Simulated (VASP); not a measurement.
# GaPPt5 (P4/mmm) in VASP: relaxation of shape and atoms at fixed volume with PBEsol

Aim: the relaxation of shape and atoms at fixed volume of GaPPt5 with PBEsol.

Everything below comes from runs of VASP 6.6.1. Logs are shortened: lines on timing, memory, paths and dates and some standing lists are left out, and cuts for length are marked.

### 1 The cell of the first run

Symmetry: P4/mmm, No. 123, tetragonal system. The conventional cell has a = 3.740 Å, b = 3.740 Å, c = 6.549 Å, α = 90.00°, β = 90.00°, γ = 90.00°. Ga (site symmetry 4/mmm) has 12 Pt at 2.64 to 2.66 Å within 3.5 Å. Within 3.1 Å of P (site symmetry 4/mmm) lie 8 Pt at 2.32 Å. Within 3.1 Å of Pt (site symmetry 2mm) lie 2 P at 2.32 Å and 7 Pt at 2.64 to 2.75 Å and 2 Ga at 2.66 Å. Pt (site symmetry 4/mmm) has 4 Ga at 2.64 Å and 8 Pt at 2.66 Å and 2 P at 3.27 Å within 3.5 Å.

### 2 Relaxation of shape and atoms at fixed volume, PBEsol (13.08 Å³/atom)

The input, INCAR:

```
SYSTEM = GaPPt5
PREC = Accurate ; ENCUT = 600
EDIFF = 1E-6 ; ISMEAR = 0
SIGMA = 0.1 ; LREAL = .False.
LASPH = .True. ; NELM = 100
ALGO = Normal ; ISIF = 4
LWAVE = .False. ; LCHARG = .False.
GGA = PS ; IBRION = 2
NSW = 50 ; EDIFFG = -0.01
```

The input, KPOINTS:

```
regular mesh
0
Gamma
  10 10 6
  0 0 0
```

The input, POSCAR:

```
GaPPt5
1.0
    3.7398220414      0.0000000000      0.0000000000
    0.0000000000      3.7398220414      0.0000000000
    0.0000000000      0.0000000000      6.5488836741
Ga P Pt
1 1 5
Direct
    0.5000000000      0.5000000000      0.0000000000
    0.0000000000      0.0000000000      0.5000000000
    0.0000000000      0.5000000000      0.2898884731
    0.0000000000      0.5000000000      0.7101115269
    0.5000000000      0.0000000000      0.2898884731
    0.5000000000      0.0000000000      0.7101115269
    0.0000000000      0.0000000000      0.0000000000
```

Potentials or basis: VASP PAW PBE potentials, release 64 (Ga_d, P, Pt).

Run with:

```
$ cat potpaw_PBE.64/Ga_d/POTCAR potpaw_PBE.64/P/POTCAR potpaw_PBE.64/Pt/POTCAR > POTCAR
$ mpirun -np 1 vasp_std > vasp.out
```

OUTCAR:

```text
SYSTEM = GaPPt5
   PREC = Accurate
   ENCUT = 600
   EDIFF = 1E-6
   ISMEAR = 0
   LREAL = .False.
   LASPH = .True.
   NELM = 100
   ISIF = 4
   GGA = PS
   IBRION = 2
   NSW = 50
   EDIFFG = -0.01

 ion  position               nearest neighbor table
   1  0.500  0.500  0.000-   7 2.64   7 2.64   7 2.64   7 2.64   3 2.66   5 2.66   6 2.66   4 2.66
                             3 2.66   4 2.66   5 2.66   6 2.66
   2  0.000  0.000  0.500-   3 2.32   4 2.32   5 2.32   6 2.32   3 2.32   4 2.32   5 2.32   6 2.32

   3  0.000  0.500  0.290-   2 2.32   2 2.32   5 2.64   5 2.64   5 2.64   5 2.64   7 2.66   1 2.66
                             1 2.66   7 2.66   4 2.75
   4  0.000  0.500  0.710-   2 2.32   2 2.32   6 2.64   6 2.64   6 2.64   6 2.64   7 2.66   1 2.66
                             1 2.66   7 2.66   3 2.75
   5  0.500  0.000  0.290-   2 2.32   2 2.32   3 2.64   3 2.64   3 2.64   3 2.64   7 2.66   1 2.66
                             7 2.66   1 2.66   6 2.75
   6  0.500  0.000  0.710-   2 2.32   2 2.32   4 2.64   4 2.64   4 2.64   4 2.64   7 2.66   1 2.66
                             7 2.66   1 2.66   5 2.75
   7  0.000  0.000  0.000-   1 2.64   1 2.64   1 2.64   1 2.64   6 2.66   3 2.66   3 2.66   4 2.66
                             4 2.66   5 2.66   6 2.66   5 2.66

  LATTYP: Found a simple tetragonal cell.
 ALAT       =     3.7398220414
 C/A-ratio  =     1.7511217383

  Lattice vectors:

 A1 = (   3.7398220414,   0.0000000000,   0.0000000000)
 A2 = (   0.0000000000,   3.7398220414,   0.0000000000)
 A3 = (   0.0000000000,   0.0000000000,   6.5488836741)

Analysis of symmetry for initial positions (statically):
=====================================================================
 Subroutine PRICEL returns:
 Original cell was already a primitive cell.

 Routine SETGRP: Setting up the symmetry group for a
 simple tetragonal supercell.

 Subroutine GETGRP returns: Found 16 space group operations
 (whereof 16 operations were pure point group operations)
 out of a pool of 16 trial point group operations.

The static configuration has the point symmetry D_4h.

Analysis of symmetry for dynamics (positions and initial velocities):
=====================================================================
 Subroutine PRICEL returns:
 Original cell was already a primitive cell.

 Routine SETGRP: Setting up the symmetry group for a
 simple tetragonal supercell.

 Subroutine GETGRP returns: Found 16 space group operations
 (whereof 16 operations were pure point group operations)
 out of a pool of 16 trial point group operations.

The dynamic configuration has the point symmetry D_4h.

 Subroutine INISYM returns: Found 16 space group operations
 (whereof 16 operations are pure point group operations),
 and found     1 'primitive' translations

----------------------------------------------------------------------------------------

                                     Primitive cell

  volume of cell :      91.5944

  direct lattice vectors                    reciprocal lattice vectors
     3.739822041  0.000000000  0.000000000     0.267392402  0.000000000  0.000000000
     0.000000000  3.739822041  0.000000000     0.000000000  0.267392402  0.000000000
     0.000000000  0.000000000  6.548883674     0.000000000  0.000000000  0.152697780

  length of vectors
     3.739822041  3.739822041  6.548883674     0.267392402  0.267392402  0.152697780

  position of ions in fractional coordinates (direct lattice)
     0.500000000  0.500000000  0.000000000
     0.000000000  0.000000000  0.500000000
     0.000000000  0.500000000  0.289888473
     0.000000000  0.500000000  0.710111527
     0.500000000  0.000000000  0.289888473
     0.500000000  0.000000000  0.710111527
     0.000000000  0.000000000  0.000000000

  ion indices of the primitive-cell ions
[... 91 lines left out ...]
   NELECT =      68.0000    total number of electrons
   NUPDOWN=      -1.0000    fix difference up-down
   EMIN   =  10.00;   EMAX   =-10.00  energy-range for DOS
   EFERMI =   0.00;   METHOD = LEGACY
   ISMEAR =     0;   SIGMA  =   0.10  broadening in eV -4-tet -1-fermi 0-gaus
   EFERMI_NEDOS =   21; number of points for ismear=-14 and -15
   IALGO  =     38    algorithm
   IMIX   =      4    mixing-type and parameters
     AMIX     =   0.40;   BMIX     =  1.00
     AMIX_MAG =   1.60;   BMIX_MAG =  1.00
  volume/ion in A,a.u.               =      13.08        88.30
  Fermi-wavevector in a.u.,A,eV,Ry     =   1.482364  2.801261 29.897468  2.197402
  Thomas-Fermi vector in A             =   2.596159
   LORBIT       =      0    0 simple, 1 ext, 2 COOP (PROOUT), +10 PAW based schemes
   GGA     = PS    functional components
   LHFCALC =     F    Hartree Fock is set to
   AEXX    =    0.0000 exact exchange contribution
   IVDW    =     0    specifies the selected vdW correction
   LEPSILON=     F    determine dielectric tensor
   LRPA    =     F    only Hartree local field effects (RPA)
 conjugate gradient relaxation of ions
 non-spin polarized calculation
 Gauss-broadening in eV      SIGMA  =   0.10
  energy-cutoff  :      600.00
  volume of cell :       91.59
 maximum number of plane-waves:      3112
 NGX is ok and might be reduce to    30
   NGX = 15   NGY = 15   NGZ = 27

--------------------------------------- Ionic step        1  -------------------------------------------

 number of electron      68.0000005 magnetization

 Free energy of the ion-electron system (eV)
  ---------------------------------------------------
  ext. energy  EPLUGINS =         0.00000000
  ---------------------------------------------------
  free energy    TOTEN  =       -45.82472652 eV

  energy without entropy =      -45.82020366  energy(sigma->0) =      -45.82246509

------------------------ aborting loop because EDIFF is reached ----------------------------------------

  FORCE on cell =-STRESS in cart. coord.  units (eV):
  Direction    XX          YY          ZZ          XY          YZ          ZX
  --------------------------------------------------------------------------------------
  -------------------------------------------------------------------------------------
  Total       25.1277495     25.1277495     25.0513856      0.0000000      0.0000000      0.0000000
  in kB      439.5365823    439.5365823    438.2008181      0.0000000      0.0000000      0.0000000
  external PRESSURE =     439.0913276 kB  Pullay stress =       0.0000000 kB

 VOLUME and BASIS-vectors are now :
 -----------------------------------------------------------------------------
  energy-cutoff  :      600.00
  volume of cell :       91.59
      direct lattice vectors                 reciprocal lattice vectors
     3.739822041  0.000000000  0.000000000     0.267392402  0.000000000  0.000000000
     0.000000000  3.739822041  0.000000000     0.000000000  0.267392402  0.000000000
     0.000000000  0.000000000  6.548883674     0.000000000  0.000000000  0.152697780

 POSITION                                       TOTAL-FORCE (eV/Angst)
 -----------------------------------------------------------------------------------
      1.86991      1.86991      0.00000         0.000000      0.000000      0.000000
      0.00000      0.00000      3.27444         0.000000      0.000000      0.000000
      0.00000      1.86991      1.89845         0.000000     -0.000000     -0.036862
      0.00000      1.86991      4.65044         0.000000     -0.000000      0.036862
      1.86991      0.00000      1.89845        -0.000000      0.000000     -0.036862
      1.86991      0.00000      4.65044         0.000000      0.000000      0.036862
      0.00000      0.00000      0.00000         0.000000      0.000000      0.000000
 -----------------------------------------------------------------------------------
    total drift:                                0.000000      0.000000      0.000000

  FREE ENERGIE OF THE ION-ELECTRON SYSTEM (eV)
  ---------------------------------------------------
  free  energy   TOTEN  =       -45.8247265163 eV

  energy  without entropy=      -45.8202036604  energy(sigma->0) =      -45.82246509

--------------------------------------- Ionic step        2  -------------------------------------------

 number of electron      68.0000005 magnetization

 Free energy of the ion-electron system (eV)
  ---------------------------------------------------
  ext. energy  EPLUGINS =         0.00000000
  ---------------------------------------------------
  free energy    TOTEN  =       -45.82484302 eV

  energy without entropy =      -45.82035301  energy(sigma->0) =      -45.82259801

 E-fermi :  13.2743     XC(G=0): -13.8487

 val. band max:       13.2556200205   @ k =   0.1000   0.0000   0.0000
 cond. band min:      13.2814152924   @ k =   0.5000   0.3000   0.1667
 fundamental gap:      0.0257952719
 Fermi energy:        13.2742876374

 k-point     1 :       0.0000    0.0000    0.0000
  band No.  band energies     occupation
      1      -2.3115      2.00000
      2      -2.2966      2.00000
      3      -2.2834      2.00000
      4      -2.2683      2.00000
      5      -2.2683      2.00000
      6      -2.1993      2.00000
[... 1021 lines left out ...]
     39      17.6045      0.00000
     40      17.9749      0.00000

 [... further k-points ...]
[... 5 lines left out ...]
  --------------------------------------------------------------------------------------
  -------------------------------------------------------------------------------------
  Total       25.1045275     25.1045275     25.0735841      0.0000000     -0.0000000      0.0000000
  in kB      439.1303805    439.1303805    438.5891159      0.0000000     -0.0000000      0.0000000
  external PRESSURE =     438.9499590 kB  Pullay stress =       0.0000000 kB

 VOLUME and BASIS-vectors are now :
 -----------------------------------------------------------------------------
  energy-cutoff  :      600.00
  volume of cell :       91.59
      direct lattice vectors                 reciprocal lattice vectors
     3.740478228  0.000000000  0.000000000     0.267345494  0.000000000  0.000000000
     0.000000000  3.740478228 -0.000000000     0.000000000  0.267345494  0.000000000
    -0.000000000  0.000000000  6.546586153     0.000000000  0.000000000  0.152751369

 POSITION                                       TOTAL-FORCE (eV/Angst)
 -----------------------------------------------------------------------------------
      1.87024      1.87024      0.00000         0.000000      0.000000      0.000000
     -0.00000      0.00000      3.27329         0.000000      0.000000      0.000000
     -0.00000      1.87024      1.89600        -0.000000     -0.000000      0.006455
     -0.00000      1.87024      4.65058         0.000000      0.000000     -0.006455
      1.87024      0.00000      1.89600        -0.000000      0.000000      0.006455
      1.87024      0.00000      4.65058         0.000000     -0.000000     -0.006455
     -0.00000      0.00000      0.00000         0.000000      0.000000      0.000000
 -----------------------------------------------------------------------------------
    total drift:                                0.000000      0.000000     -0.000000

  FREE ENERGIE OF THE ION-ELECTRON SYSTEM (eV)
  ---------------------------------------------------
  free  energy   TOTEN  =       -45.8248430169 eV

  energy  without entropy=      -45.8203530064  energy(sigma->0) =      -45.82259801

 reached required accuracy - stopping structural energy minimisation
```

Wall time 8.7 min (1 thread of Intel Xeon 8259CL, shared host); peak memory 0.46 GiB.

What came out:

* Free energy: -45.8248 eV
* Energy gained by relaxing: 0.0 meV/atom
* Ionic steps: 2
* Pressure after relaxing: 43.9 GPa
* Largest force after relaxing: 0.006 eV/Å
* Band gap on the k mesh: zero (bands 34 and 35 overlap by 1.32 eV)

Forces in eV/Å, atoms in the order of the input:
```
Ga   0.000  0.000  0.000
P    0.000  0.000  0.000
Pt   0.000  0.000  0.006
Pt   0.000  0.000 -0.006
Pt   0.000  0.000  0.006
Pt   0.000  0.000 -0.006
Pt   0.000  0.000  0.000
```

The path:
| step | energy change (eV) | largest force (eV/Å) | pressure (GPa) | volume (Å³) |
| --- | --- | --- | --- | --- |
| 1 | 0.0000 | 0.0369 | 43.91 | 91.59 |
| 2 | -0.0001 | 0.0065 | 43.89 | 91.59 |

Final structure:
```yaml
crystal:
  lattice:
    - [3.74048, 0.00000, 0.00000]
    - [0.00000, 3.74048, 0.00000]
    - [0.00000, 0.00000, 6.54659]
  atoms:
    - { symbol: Ga, position: [0.50000, 0.50000, 0.00000] }
    - { symbol: P, position: [0.00000, 0.00000, 0.50000] }
    - { symbol: Pt, position: [0.00000, 0.50000, 0.28962] }
    - { symbol: Pt, position: [0.00000, 0.50000, 0.71038] }
    - { symbol: Pt, position: [0.50000, 0.00000, 0.28962] }
    - { symbol: Pt, position: [0.50000, 0.00000, 0.71038] }
    - { symbol: Pt, position: [0.00000, 0.00000, 0.00000] }
```

Levels at points of the mesh, in eV from the Fermi level:
```
           k point  band 31  band 32  band 33  band 34  band 35  band 36  band 37  band 38
(0.00, 0.00, 0.00)    -1.50    -1.46    -1.46     0.21     0.27     1.75     2.06     4.54
(0.50, 0.00, 0.00)    -2.69    -1.71    -1.51    -1.00     0.12     0.63     2.29     3.88
(0.50, 0.50, 0.00)    -1.98    -1.80    -1.31    -0.50    -0.50    -0.37     1.13     1.13
(0.00, 0.00, 0.50)    -0.24     0.21     0.27     0.53     1.47     1.47     2.49     2.49
(0.50, 0.00, 0.50)    -2.66    -2.21    -2.06    -0.89     1.63     2.58     3.04     3.81
(0.50, 0.50, 0.50)    -2.56    -1.85    -1.05    -0.55     0.81     0.81     0.94     0.94
```

Caveat: the PAW data sets were made with another functional, which shifts forces and pressure a little; spin-orbit coupling is left out, which moves the levels of the heavy elements.

The gap in the log of VASP goes by the Fermi energy; the results here count the filled bands.